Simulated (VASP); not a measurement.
**Cs3Bi2Br9: what moves the LDA gap besides the functional**

How far does the LDA gap of Cs3Bi2Br9 depend on cutoff, mesh and cell? The starting structure is a measured crystal structure from the Crystallography Open Database. Cell and atoms stay as given unless a step says otherwise.

Main program and level: VASP 6.6.1; Kohn-Sham DFT with plane waves and PAW; LDA.

## Step 1: The starting structure

It takes space group P-3m1 (No. 164, trigonal). The conventional cell has a = 7.972 Å, b = 7.972 Å, c = 9.867 Å, α = 90.00°, β = 90.00°, γ = 120.00°. Bi has 6 Br at 2.71 to 2.98 Å nearest. Nearest to Cs lie 12 Br at 3.99 to 4.07 Å. Nearest to Cs lie 12 Br at 3.96 to 4.01 Å. Nearest to Br lie 1 Bi at 2.71 Å and 4 Cs at 3.96 to 4.07 Å. Nearest to Br lie 2 Bi at 2.98 Å and 4 Cs at 3.99 to 4.01 Å. Farther neighbours and most contacts between anions are not listed.

As a file:

```cif
data_structure
_symmetry_space_group_name_H-M 'P-3m1'
_symmetry_Int_Tables_number 164
_cell_length_a 7.9720
_cell_length_b 7.9720
_cell_length_c 9.8670
_cell_angle_alpha 90.000
_cell_angle_beta 90.000
_cell_angle_gamma 120.000
_cell_volume 543.06
loop_
_atom_site_label
_atom_site_type_symbol
_atom_site_symmetry_multiplicity
_atom_site_Wyckoff_symbol
_atom_site_fract_x
_atom_site_fract_y
_atom_site_fract_z
_atom_site_occupancy
Bi1 Bi 2 d 0.33333 0.66667 0.80820 1
Cs1 Cs 1 a 0.00000 0.00000 0.00000 1
Cs2 Cs 2 d 0.33333 0.66667 0.33310 1
Br1 Br 6 i 0.66470 0.83235 0.66060 1
Br2 Br 3 e 0.00000 0.50000 0.00000 1
```

## Step 2: Reference bands

Input file INCAR:

```
SYSTEM = Cs3Bi2Br9
PREC = Accurate
ENCUT = 350
EDIFF = 1E-06
NELM = 100
ISMEAR = 0
SIGMA = 0.03
LREAL = .FALSE.
ALGO = Normal
GGA = CA
NBANDS = 92
LORBIT = 11
LWAVE = .FALSE.
LCHARG = .FALSE.
KPAR = 4
NCORE = 2
LASPH = .TRUE.
```

Input file POSCAR:

```
Cs3Bi2Br9
1.0
    7.9720000000      0.0000000000      0.0000000000
   -3.9860000000      6.9039545190      0.0000000000
    0.0000000000      0.0000000000      9.8670000000
Bi Cs Br
2 3 9
Direct
    0.3333333333      0.6666666667      0.8082000000
    0.6666666667      0.3333333333      0.1918000000
    0.0000000000      0.0000000000      0.0000000000
    0.3333333333      0.6666666667      0.3331000000
    0.6666666667      0.3333333333      0.6669000000
    0.6646999999      0.8323499999      0.6606000000
    0.1676500001      0.8323499999      0.6606000000
    0.1676500001      0.3353000001      0.6606000000
    0.8323499999      0.6646999999      0.3394000000
    0.8323499999      0.1676500001      0.3394000000
    0.3353000001      0.1676500001      0.3394000000
    0.0000000000      0.5000000000      0.0000000000
    0.5000000000      0.0000000000      0.0000000000
    0.5000000000      0.5000000000      0.0000000000
```

Input file KPOINTS:

```
Automatic mesh
0
Gamma
4 4 2
0 0 0
```

Input file KPOINTS_OPT:

```
Line mode
8
Line-mode
Reciprocal
  0.00000000   0.00000000   0.00000000 GAMMA
  0.50000000   0.00000000   0.00000000 M

  0.50000000   0.00000000   0.00000000 M
  0.33333333   0.33333333   0.00000000 K

  0.33333333   0.33333333   0.00000000 K
  0.00000000   0.00000000   0.00000000 GAMMA

  0.00000000   0.00000000   0.00000000 GAMMA
  0.00000000   0.00000000   0.50000000 A

  0.00000000   0.00000000   0.50000000 A
  0.50000000   0.00000000   0.50000000 L

  0.50000000   0.00000000   0.50000000 L
  0.33333333   0.33333333   0.50000000 H

  0.33333333   0.33333333   0.50000000 H
  0.00000000   0.00000000   0.50000000 A

  0.50000000   0.00000000   0.50000000 L
  0.50000000   0.00000000   0.00000000 M

  0.33333333   0.33333333   0.00000000 K
  0.33333333   0.33333333   0.50000000 H
```

PAW data sets: Bi_d, Cs_sv and Br (LDA family, release 64).

The run is started by

```sh
$ mpirun -np 8 vasp_std
```

What it wrote:

```text
[banner, memory and clock lines left out]
running    8 mpi-ranks, on    1 nodes
 distrk:  each k-point on    2 cores,    4 groups
 distr:  one band on    2 cores,    1 groups

 POSCAR found type information on POSCAR BiCsBr
 POSCAR found :  3 types and      14 ions
 LDA part: xc-table for (Slater(with rela. corr.)+CA(PZ))
 , standard interpolation
 POSCAR, INCAR and KPOINTS ok, starting setup
 FFT: planning ... GRIDC
 FFT: planning ... GRID_SOFT
 FFT: planning ... GRID
 WAVECAR not read
 entering main loop
       N       E                     dE             d eps       ncg     rms          rms(c)
DAV:   1     0.845091300659E+03    0.84509E+03   -0.41066E+04  1536   0.858E+02
DAV:   2     0.498294667584E+02   -0.79526E+03   -0.76168E+03  1788   0.225E+02
DAV:   3    -0.469499195741E+02   -0.96779E+02   -0.95912E+02  1840   0.981E+01
DAV:   4    -0.502329958101E+02   -0.32831E+01   -0.32753E+01  1768   0.228E+01
DAV:   5    -0.503341777327E+02   -0.10118E+00   -0.10113E+00  2040   0.350E+00    0.791E+00
DAV:   6    -0.485468352183E+02    0.17873E+01   -0.20016E+00  2004   0.542E+00    0.543E+00
DAV:   7    -0.483967329219E+02    0.15010E+00   -0.10094E+00  1936   0.239E+00    0.207E+00
DAV:   8    -0.483816693854E+02    0.15064E-01   -0.11597E-01  1836   0.122E+00    0.558E-01
DAV:   9    -0.483790116845E+02    0.26577E-02   -0.14421E-02  1912   0.418E-01    0.152E-01
DAV:  10    -0.483790771543E+02   -0.65470E-04   -0.14485E-03  1876   0.115E-01    0.804E-02
DAV:  11    -0.483791396596E+02   -0.62505E-04   -0.23542E-04  1928   0.415E-02    0.268E-02
DAV:  12    -0.483791326751E+02    0.69845E-05   -0.63236E-05  2036   0.285E-02    0.120E-02
DAV:  13    -0.483791340087E+02   -0.13335E-05   -0.18171E-05  1832   0.148E-02    0.576E-03
DAV:  14    -0.483791339219E+02    0.86777E-07   -0.94499E-07  1280   0.370E-03
   1 F= -.48379134E+02 E0= -.48379134E+02  d E =-.830294E-13
 Start KPOINTS_OPT (optional k-point list driver)
k-point batch [1-8\72]
       N       E                     dE             ncg
DAV:   1    -0.113332007463E+04   -0.74078E+04     1576
DAV:   2    -0.749643588226E+04   -0.63631E+04     1816
DAV:   3    -0.826816457115E+04   -0.77173E+03     1844
DAV:   4    -0.829237968456E+04   -0.24215E+02     1752
DAV:   5    -0.829313772818E+04   -0.75804E+00     2024
DAV:   6    -0.829315873573E+04   -0.21008E-01     1972
DAV:   7    -0.829315933239E+04   -0.59666E-03     2112
DAV:   8    -0.829315934386E+04   -0.11471E-04     1932
DAV:   9    -0.829315934398E+04   -0.11886E-06     1352
[...]
k-point batch [65-72\72]
       N       E                     dE             ncg
DAV:   1    -0.110106575485E+04   -0.14566E+05     1568
DAV:   2    -0.750905636646E+04   -0.64080E+04     1776
DAV:   3    -0.828317693761E+04   -0.77412E+03     1896
DAV:   4    -0.830805764066E+04   -0.24881E+02     1840
DAV:   5    -0.830874599518E+04   -0.68835E+00     1960
DAV:   6    -0.830876716605E+04   -0.21171E-01     2032
DAV:   7    -0.830876786260E+04   -0.69655E-03     2120
DAV:   8    -0.830876787584E+04   -0.13237E-04     2000
DAV:   9    -0.830876787595E+04   -0.11216E-06     1384
```

The job ended after 3.3 min (8 MPI ranks of Intel Xeon Platinum 8259CL at 2.50GHz (Skylake/Cascade Lake), shared host; peak memory 2.8 GiB).

Lines that name or quote the potential files are left out of all logs, and their timing lines are given in words.

Parts of OUTCAR (step 2):

```text
ion  position               nearest neighbor table
   1  0.333  0.667  0.808-   7 2.71   6 2.71   8 2.71  12 2.98  13 2.98  14 2.98
   2  0.667  0.333  0.192-  10 2.71  11 2.71   9 2.71  12 2.98  13 2.98  14 2.98
   3  0.000  0.000  0.000-
   4  0.333  0.667  0.333-
   5  0.667  0.333  0.667-
   6  0.665  0.832  0.661-   1 2.71
   7  0.168  0.832  0.661-   1 2.71
   8  0.168  0.335  0.661-   1 2.71
   9  0.832  0.665  0.339-   2 2.71
  10  0.832  0.168  0.339-   2 2.71
  11  0.335  0.168  0.339-   2 2.71
  12  0.000  0.500  0.000-   1 2.98   2 2.98
  13  0.500  0.000  0.000-   1 2.98   2 2.98
  14  0.500  0.500  0.000-   1 2.98   2 2.98

  LATTYP: Found a hexagonal cell.
 ALAT       =     7.9720000000
 C/A-ratio  =     1.2377069744

 Subroutine GETGRP returns: Found 12 space group operations
 (whereof 12 operations were pure point group operations)

The static configuration has the point symmetry D_3d.

 Found      8 irreducible k-points:

   k-points           NKPTS =      8   k-points in BZ     NKDIM =      8   number of bands    NBANDS=     92

   dimension x,y,z NGX =    50 NGY =   50 NGZ =   60
   dimension x,y,z NGXF=   100 NGYF=  100 NGZF=  120

   ENCUT  =  350.0 eV  25.72 Ry    5.07 a.u.  12.16 12.16 15.05*2*pi/ulx,y,z

   NELECT =     120.0000    total number of electrons

 k-points in reciprocal lattice and weights: Automatic mesh
   0.00000000  0.00000000  0.00000000       0.031
   0.25000000  0.00000000  0.00000000       0.188
   0.50000000  0.00000000  0.00000000       0.094
   0.25000000  0.25000000  0.00000000       0.188
   0.00000000  0.00000000  0.50000000       0.031
   0.25000000  0.00000000  0.50000000       0.188
   0.50000000  0.00000000  0.50000000       0.094
   0.25000000  0.25000000  0.50000000       0.188

 average (electrostatic) potential at core
       1-110.2761       2-110.2761       3 -48.4747       4 -48.3873       5 -48.3873
       6 -70.0358       7 -70.0358       8 -70.0358       9 -70.0358      10 -70.0358
      11 -70.0358      12 -70.0175      13 -70.0175      14 -70.0175

 E-fermi :   0.3221

 k-point     1 :       0.0000    0.0000    0.0000
  band No.  band energies     occupation
    ...
     56      -0.4904      2.00000
     57      -0.4904      2.00000
     58      -0.4829      2.00000
     59      -0.4488      2.00000
     60       0.1795      2.00000
     61       2.5836      0.00000
     62       3.3536      0.00000
     63       3.3536      0.00000
     64       4.1680      0.00000
     65       4.4420      0.00000
    ...

 k-point     2 :       0.2500    0.0000    0.0000
  band No.  band energies     occupation
    ...
     56      -0.6401      2.00000
     57      -0.6305      2.00000
     58      -0.5239      2.00000
     59      -0.3734      2.00000
     60       0.1633      2.00000
     61       3.0141      0.00000
     62       3.2792      0.00000
     63       3.3128      0.00000
     64       4.2874      0.00000
     65       4.6898      0.00000
    ...

 k-point     3 :       0.5000    0.0000    0.0000
  band No.  band energies     occupation
    ...
     56      -0.7290      2.00000
     57      -0.6712      2.00000
     58      -0.4003      2.00000
     59      -0.3250      2.00000
     60      -0.0985      2.00000
     61       3.2799      0.00000
     62       3.2871      0.00000
     63       3.3305      0.00000
     64       4.4670      0.00000
     65       4.8090      0.00000
    ...

  Total       -4.3078855     -4.3078855     -4.6564948      0.0000000     -0.0000000     -0.0000000
  in kB      -12.7093807    -12.7093807    -13.7378688      0.0000000     -0.0000000     -0.0000000
  external PRESSURE =     -13.0522101 kB  Pullay stress =       0.0000000 kB

  energy-cutoff  :      350.00
  volume of cell :      543.06
      direct lattice vectors                 reciprocal lattice vectors
     7.972000000  0.000000000  0.000000000     0.125439037  0.072422262  0.000000000
    -3.986000000  6.903954519  0.000000000     0.000000000  0.144844523  0.000000000
     0.000000000  0.000000000  9.867000000     0.000000000  0.000000000  0.101347927

 POSITION                                       TOTAL-FORCE (eV/Angst)
 -----------------------------------------------------------------------------------
     -0.00000      4.60264      7.97451        -0.000000      0.000000      0.263867
      3.98600      2.30132      1.89249        -0.000000      0.000000     -0.263867
      0.00000      0.00000      0.00000        -0.000000      0.000000      0.000000
     -0.00000      4.60264      3.28670        -0.000000      0.000000      0.019181
      3.98600      2.30132      6.58030        -0.000000      0.000000     -0.019181
      1.98124      5.74651      6.51814         0.068159      0.039352     -0.047949
     -1.98124      5.74651      6.51814        -0.068159      0.039352     -0.047949
      0.00000      2.31490      6.51814        -0.000000     -0.078703     -0.047949
      3.98600      4.58906      3.34886        -0.000000      0.078703      0.047949
      5.96724      1.15745      3.34886         0.068159     -0.039352      0.047949
      2.00476      1.15745      3.34886        -0.068159     -0.039352      0.047949
     -1.99300      3.45198      0.00000        -0.000000      0.000000      0.000000
      3.98600      0.00000      0.00000        -0.000000      0.000000      0.000000
      1.99300      3.45198      0.00000        -0.000000      0.000000      0.000000
 -----------------------------------------------------------------------------------
    total drift:                               -0.000000      0.000000     -0.000000

  FREE ENERGIE OF THE ION-ELECTRON SYSTEM (eV)
  ---------------------------------------------------
  free  energy   TOTEN  =       -48.3791339219 eV

  energy  without entropy=      -48.3791339219  energy(sigma->0) =      -48.37913392

 total charge
# of ion       s       p       d       tot
------------------------------------------
    1        1.643   0.992   9.982  12.617
    2        1.643   0.992   9.982  12.617
    3        1.835   4.684   0.017   6.536
    4        1.836   4.683   0.018   6.537
    5        1.836   4.683   0.018   6.537
    6        1.617   3.211   0.011   4.839
    7        1.617   3.211   0.011   4.839
    8        1.617   3.211   0.011   4.839
    9        1.617   3.211   0.011   4.839
   10        1.617   3.211   0.011   4.839
   11        1.617   3.211   0.011   4.839
   12        1.613   3.230   0.009   4.852
   13        1.613   3.230   0.009   4.852
   14        1.613   3.230   0.009   4.852
--------------------------------------------------
tot         23.334  44.994  20.108  88.436

[... 3 further parts left out ...]
```

Spin-orbit coupling is off here; with elements this heavy it can split and shift levels by tenths of an eV, and by up to about 1 eV where a band edge is a 6p state.

The reference gap is 2.394 eV.

## Step 3: Bands with cell and atoms relaxed by LDA

Against step 2 the input has another starting structure. The cell comes from a relaxation at this level, not shown (490.98 Å³).

INCAR is that of step 2.

Input file POSCAR:

```
Cs3Bi2Br9
1.0
    7.6881698828      0.0000000000      0.0000000000
   -3.8440849414      6.6581504270      0.0000000000
    0.0000000000      0.0000000000      9.5914814234
Bi Cs Br
2 3 9
Direct
    0.3333333333      0.6666666667      0.8042373442
    0.6666666667      0.3333333333      0.1957626558
    0.0000000000      0.0000000000      0.0000000000
    0.3333333333      0.6666666667      0.3379337570
    0.6666666667      0.3333333333      0.6620662430
    0.6806555758      0.8403277879      0.6558814557
    0.1596722121      0.8403277879      0.6558814557
    0.1596722121      0.3193444242      0.6558814557
    0.8403277879      0.6806555758      0.3441185443
    0.8403277879      0.1596722121      0.3441185443
    0.3193444242      0.1596722121      0.3441185443
    0.0000000000      0.5000000000      0.0000000000
    0.5000000000      0.0000000000      0.0000000000
    0.5000000000      0.5000000000      0.0000000000
```

KPOINTS is that of step 2.

KPOINTS_OPT is that of step 2.

The run is started by

```sh
$ mpirun -np 8 vasp_std
```

What it wrote:

```text
[... set-up lines as in an earlier step ...]
 entering main loop
       N       E                     dE             d eps       ncg     rms          rms(c)
DAV:   1     0.862606832657E+03    0.86261E+03   -0.41600E+04  1512   0.877E+02
DAV:   2     0.530784512190E+02   -0.80953E+03   -0.76981E+03  1760   0.232E+02
DAV:   3    -0.468786497190E+02   -0.99957E+02   -0.98882E+02  1840   0.101E+02
DAV:   4    -0.503707008846E+02   -0.34921E+01   -0.34842E+01  1752   0.234E+01
[...]
DAV:  12    -0.486268778615E+02    0.42966E-05   -0.52677E-05  1976   0.258E-02    0.109E-02
DAV:  13    -0.486268775752E+02    0.28628E-06   -0.12738E-05  1824   0.124E-02    0.492E-03
DAV:  14    -0.486268774676E+02    0.10762E-06   -0.89947E-07  1216   0.361E-03
   1 F= -.48626877E+02 E0= -.48626877E+02  d E =-.779351E-16
 Start KPOINTS_OPT (optional k-point list driver)
k-point batch [1-8\72]
       N       E                     dE             ncg
DAV:   1    -0.397857076194E+03   -0.69384E+04     1528
DAV:   2    -0.686034410108E+04   -0.64625E+04     1768
DAV:   3    -0.764477505371E+04   -0.78443E+03     1840
DAV:   4    -0.767077675190E+04   -0.26002E+02     1768
DAV:   5    -0.767160594801E+04   -0.82920E+00     2088
DAV:   6    -0.767162437918E+04   -0.18431E-01     1960
DAV:   7    -0.767162494559E+04   -0.56641E-03     2184
DAV:   8    -0.767162495578E+04   -0.10190E-04     1912
DAV:   9    -0.767162495587E+04   -0.88905E-07     1304
[...]
k-point batch [65-72\72]
       N       E                     dE             ncg
DAV:   1    -0.423763037683E+03   -0.14604E+05     1528
DAV:   2    -0.688073145904E+04   -0.64570E+04     1756
DAV:   3    -0.766581550888E+04   -0.78508E+03     1876
DAV:   4    -0.769187578373E+04   -0.26060E+02     1840
DAV:   5    -0.769259344398E+04   -0.71766E+00     1960
DAV:   6    -0.769261644202E+04   -0.22998E-01     2120
DAV:   7    -0.769261707521E+04   -0.63319E-03     2072
DAV:   8    -0.769261709445E+04   -0.19242E-04     2064
DAV:   9    -0.769261709459E+04   -0.13329E-06     1336
```

The job ended after 2.9 min (8 MPI ranks; peak memory 2.7 GiB).

From OUTCAR (step 3):

```text
  Total       -0.2789659     -0.2789659     -0.2710085     -0.0000000      0.0000000     -0.0000000
  in kB       -0.9103314     -0.9103314     -0.8843645     -0.0000000      0.0000000     -0.0000000
  external PRESSURE =      -0.9016757 kB  Pullay stress =       0.0000000 kB

 POSITION                                       TOTAL-FORCE (eV/Angst)
 -----------------------------------------------------------------------------------
     -0.00000      4.43877      7.71383         0.000000      0.000000      0.002505
      3.84408      2.21938      1.87765         0.000000      0.000000     -0.002505
      0.00000      0.00000      0.00000         0.000000      0.000000     -0.000000
     -0.00000      4.43877      3.24129         0.000000      0.000000     -0.000765
      3.84408      2.21938      6.35020         0.000000      0.000000      0.000765
      2.00270      5.59503      6.29087         0.000072      0.000041     -0.001688
     -2.00270      5.59503      6.29087        -0.000072      0.000041     -0.001688
      0.00000      2.12624      6.29087         0.000000     -0.000083     -0.001688
      3.84408      4.53191      3.30061         0.000000      0.000083      0.001688
      5.84679      1.06312      3.30061         0.000072     -0.000041      0.001688
      1.84138      1.06312      3.30061        -0.000072     -0.000041      0.001688
     -1.92204      3.32908      0.00000         0.000000      0.000000     -0.000000
      3.84408      0.00000      0.00000         0.000000      0.000000     -0.000000
      1.92204      3.32908      0.00000         0.000000      0.000000     -0.000000
 -----------------------------------------------------------------------------------
    total drift:                               -0.000000      0.000000      0.000000

  FREE ENERGIE OF THE ION-ELECTRON SYSTEM (eV)
  ---------------------------------------------------
  free  energy   TOTEN  =       -48.6268774676 eV

  energy  without entropy=      -48.6268774676  energy(sigma->0) =      -48.62687747

[... 1 part as in an earlier step ...]

[... 2 further parts left out ...]
[key lines of the parts left out:]
E-fermi :   1.1381
```

With cell and atoms relaxed by LDA the gap is 2.151 eV, -0.243 eV from the reference.

(Continued in part 2 of 2.)

[Lines on the potential files, build, host, timing and source positions are cut from VASP's logs without a mark.]

[Logs are printed without paths, hosts, clocks, repeated set-up lines and the standing remarks that a program may print on its own settings, such as how far it seeks lower states.]

[Hosts, paths, dates, database ids (printed as entryN), source tags and the programs' standing remarks are cut or masked in the printed files.]
